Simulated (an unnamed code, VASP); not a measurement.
# AlCo in two plane-wave programs, part 2 of 2

One calculation is typed for both programs; each brings its own data sets. How far apart do they land? The structure shown is the end of the unnamed-code relaxation below.

VASP 6.6.1 and the unnamed code.

So far: The structure; the unnamed code: relaxation, LDA; VASP: single point, LDA, pair 1; Differences.

### Step 6. VASP: single point, LDA, pair 2

Level of this step: LDA, no spin polarisation; plane waves and PAW (Al, Co) (VASP).

The same cell, functional (in two slightly different forms), mesh and smearing now go to VASP, with its own data sets.

File INCAR:

```
SYSTEM = AlCo
PREC = Accurate
ENCUT = 600
EDIFF = 1E-06
NELM = 120
ISMEAR = 1
SIGMA = 0.2
LREAL = .FALSE.
ALGO = Normal
GGA = CA
NBANDS = 12
LASPH = .TRUE.
LORBIT = 11
LWAVE = .FALSE.
LCHARG = .FALSE.
ISIF = 2
GGA_COMPAT = .FALSE.
KPAR = 2
```

File POSCAR:

```
AlCo
1.0
    2.8223184729     -0.0268824045     -0.0268824045
   -0.0268824045      2.8223184729     -0.0268824045
   -0.0268824045     -0.0268824045      2.8223184729
Al Co
1 1
Direct
    0.0000000000      0.0000000000      0.0000000000
    0.5000000000      0.5000000000      0.5000000000
```

File KPOINTS:

```
Automatic mesh
0
Gamma
16 16 16
0 0 0
```

The projector-augmented-wave data sets are Al and Co (LDA family, release 64).

On the command line:

```
$ mpirun -np 2 vasp_std
```

Numbers of over 12 decimals in the logs are rounded to 6 here.

Output:

```text
[... set-up lines as in an earlier step ...]
 entering main loop
       N       E                     dE             d eps       ncg     rms          rms(c)
DAV:   1     0.385187378857E+02    0.38519E+02   -0.59016E+03 10136   0.120E+03
DAV:   2    -0.135637101453E+02   -0.52082E+02   -0.48022E+02 10264   0.192E+02
DAV:   3    -0.153057057114E+02   -0.17420E+01   -0.17250E+01 11912   0.414E+01
DAV:   4    -0.153314284750E+02   -0.25723E-01   -0.25714E-01 11268   0.448E+00
[...]
DAV:  11    -0.136853656354E+02    0.13724E-04   -0.12983E-05 12184   0.323E-02    0.860E-03
DAV:  12    -0.136853644440E+02    0.11914E-05   -0.79276E-07  8128   0.684E-03    0.576E-03
DAV:  13    -0.136853643890E+02    0.54959E-07   -0.18592E-07  5952   0.334E-03
   1 F= -.13685364E+02 E0= -.13685931E+02  d E =0.170055E-02
```

Parts of OUTCAR (step 6):

```text
  Total       -0.7710865     -0.7710865     -0.7710865      0.4068380      0.4068380      0.4068380
  in kB      -54.9685906    -54.9685906    -54.9685906     29.0023399     29.0023399     29.0023399
  external PRESSURE =     -54.9685906 kB  Pullay stress =       0.0000000 kB

 POSITION                                       TOTAL-FORCE (eV/Angst)
 -----------------------------------------------------------------------------------
      0.00000      0.00000      0.00000         0.000000     -0.000000      0.000000
      1.38428      1.38428      1.38428        -0.000000      0.000000      0.000000
 -----------------------------------------------------------------------------------
    total drift:                                0.000000     -0.000000     -0.000000

  FREE ENERGIE OF THE ION-ELECTRON SYSTEM (eV)
  ---------------------------------------------------
  free  energy   TOTEN  =       -13.6853643890 eV

  energy  without entropy=      -13.6870649423  energy(sigma->0) =      -13.68593124

[... 1 part as in an earlier step ...]

[... 2 further parts left out ...]
[key lines of the parts left out:]
E-fermi :  10.7018
```

The run ends at a pressure of -5.50 GPa.

### Step 7. Differences

What differs besides the data sets and the points named for the pairs above, as far as they apply: the data sets hold 20 valence electrons in the unnamed code (on its PAW soft_1 files) and 12 in VASP. Total energies have different zeros and are not compared.

The two programs side by side:

| quantity | unnamed code | VASP | difference |
| --- | --- | --- | --- |
| pressure (GPa) | -5.79 | -5.50 | -0.29 |

### Step 8. The unnamed code: relaxation, LDA

This run makes the geometry at which the two programs are then compared. The cell compared in this pair holds 22.83 Å³, against 22.47 Å³ for the pair before.

The structure compared here is the end of the unnamed-code relaxation.

File input.yaml:

```yaml
crystal:
  lattice:
    - [2.8409407008, -0.0361935185, -0.0361935185]
    - [-0.0361935185, 2.8409407008, -0.0361935185]
    - [-0.0361935185, -0.0361935185, 2.8409407008]
  atoms:
    - { symbol: Al, position: [0.0, 0.0, 0.0] }
    - { symbol: Co, position: [0.5, 0.5, 0.5] }
  conventional_axes: [[1, -1, 0], [0, 1, -1], [1, 1, 1]]
kpoints:
  mp_grid: { grid: [16, 16, 16] }
hamiltonian:
  xc: lda
  pseudopotentials: { kind: paw, paw: { folder: soft_1 }, xc_functional: pbe }
scf:
  occupations: { method: methfessel_paxton, width: 0.2 }
output:
  forces: true
  stress: true
  eigenvalues: true
relax:
  adjacent_minimum: "off"
  f_tol: 0.001
  max_steps: 60
  cell: { stress_tol: 0.01, fix: [a, b, gamma] }
```

On the command line:

```
$ dft run input.yaml --threads 4 --pin off --max-ram 10240MiB --backend cpu --events-out ev --progress --plain --runs-dir out
```

Output:

```text
[...]
Crystal: 2 atoms, lattice volume = 22.918 Å³
Basis set: ecut = 420 eV, 455 PW (Γ)
Bands: 14, of which v1, the nominal top of the filled ones, is band 10 counted from 1 (9 counted from 0)
Symmetry: 12 space group operations
[...]
k-points: 417 of 4096
[...]
k-point 416: bands = [... 6 lower, 10.4734, 14.1298, 14.1298, 16.5577, 16.5577, 17.0183, 18.6857, 19.7002]
--- Relaxed structure (4 steps of the walk, 4 accepted, 1 SCFs on fresh bases) ---
[...]
cell:  # Å, volume = 22.8310 Å³
    - [2.837444, -0.039691, -0.039691]
    - [-0.039691, 2.837444, -0.039691]
    - [-0.039691, -0.039691, 2.837444]
  atoms:
    - { symbol: Al, position: [0, 0, 0] }
    - { symbol: Co, position: [0.5, 0.5, 0.500000] }
[key lines of the parts left out:]
SCF converged after 4 iterations
Free energy (F): -5576.947351 eV
Fermi energy:    14.371814 eV
P = ⅓ Tr σ = -8.3443 GPa (-83.443 kbar)
```

Wall time 24 s (4 threads of AMD EPYC (Zen 3), shared host); peak memory 0.47 GiB.

### Step 9. VASP: single point, LDA, pair 3

The same cell, functional (in two slightly different forms), mesh and smearing now go to VASP, with its own data sets.

INCAR is that of step 6.

File POSCAR:

```
AlCo
1.0
    2.8374435451     -0.0396906742     -0.0396906742
   -0.0396906742      2.8374435451     -0.0396906742
   -0.0396906742     -0.0396906742      2.8374435451
Al Co
1 1
Direct
    0.0000000000      0.0000000000      0.0000000000
    0.5000000000      0.5000000000      0.5000000000
```

KPOINTS is that of step 6.

On the command line:

```
$ mpirun -np 2 vasp_std
```

Output:

```text
[... set-up lines as in an earlier step ...]
 entering main loop
       N       E                     dE             d eps       ncg     rms          rms(c)
DAV:   1     0.386679268079E+02    0.38668E+02   -0.59094E+03 10104   0.120E+03
DAV:   2    -0.135397436856E+02   -0.52208E+02   -0.48109E+02 10200   0.191E+02
DAV:   3    -0.152646641871E+02   -0.17249E+01   -0.17077E+01 12104   0.411E+01
DAV:   4    -0.152904786967E+02   -0.25815E-01   -0.25805E-01 11320   0.447E+00
[...]
DAV:  11    -0.136567824271E+02    0.13230E-04   -0.13787E-05 12060   0.358E-02    0.909E-03
DAV:  12    -0.136567811429E+02    0.12842E-05   -0.90342E-07  8336   0.865E-03    0.541E-03
DAV:  13    -0.136567810782E+02    0.64774E-07   -0.19902E-07  5900   0.365E-03
   1 F= -.13656781E+02 E0= -.13657326E+02  d E =0.163330E-02
```

OUTCAR, selected parts (step 9):

```text
  Total       -1.1515224     -1.1515224     -1.1515224      0.5961823      0.5961823      0.5961823
  in kB      -80.8088050    -80.8088050    -80.8088050     41.8374622     41.8374622     41.8374622
  external PRESSURE =     -80.8088050 kB  Pullay stress =       0.0000000 kB

 POSITION                                       TOTAL-FORCE (eV/Angst)
 -----------------------------------------------------------------------------------
      0.00000      0.00000      0.00000         0.000000     -0.000000      0.000000
      1.37903      1.37903      1.37903        -0.000000      0.000000      0.000000
 -----------------------------------------------------------------------------------
    total drift:                                0.000000     -0.000000     -0.000000

  FREE ENERGIE OF THE ION-ELECTRON SYSTEM (eV)
  ---------------------------------------------------
  free  energy   TOTEN  =       -13.6567810782 eV

  energy  without entropy=      -13.6584143758  energy(sigma->0) =      -13.65732551

[... 1 part as in an earlier step ...]

[... 2 further parts left out ...]
[key lines of the parts left out:]
E-fermi :  10.4813
```

The run ends at a pressure of -8.08 GPa.

### Step 10. Side by side

What differs besides the data sets and the points named for the pairs above, as far as they apply: the data sets hold 20 valence electrons in the unnamed code (on its PAW soft_1 files) and 12 in VASP. Total energies have different zeros and are not compared.

Both answers:

| quantity | unnamed code | VASP | difference |
| --- | --- | --- | --- |
| pressure (GPa) | -8.34 | -8.08 | -0.26 |

### Step 11. What came out

| Quantity | Value |
| --- | --- |
| difference in pressure (single point, LDA, pair 1) | -0.33 GPa |
| difference in pressure (single point, LDA, pair 2) | -0.29 GPa |
| difference in pressure (single point, LDA, pair 3) | -0.26 GPa |

In words: The difference in pressure is -0.33 GPa (single point, LDA, pair 1), within the 1 GPa picked in this series as the mark of a large difference. The data sets hold unlike numbers of valence electrons (20 in the unnamed code and 12 in VASP), so part of the differences may come from the potentials. 13 further pairs of this series are not shown here. How closely two codes agree says nothing of how well the functional describes the real material.

[Lines on the potential files, build, host, timing and source positions are cut from VASP's logs without a mark.]

[Logs are printed without paths, hosts, clocks, repeated set-up lines and the standing remarks that a program may print on its own settings, such as how far it seeks lower states.]

[Hosts, paths, dates, database ids (printed as entryN), source tags and the programs' standing remarks are cut or masked in the printed files.]

[VASP runs that did not converge can be left out without a line of their own.]
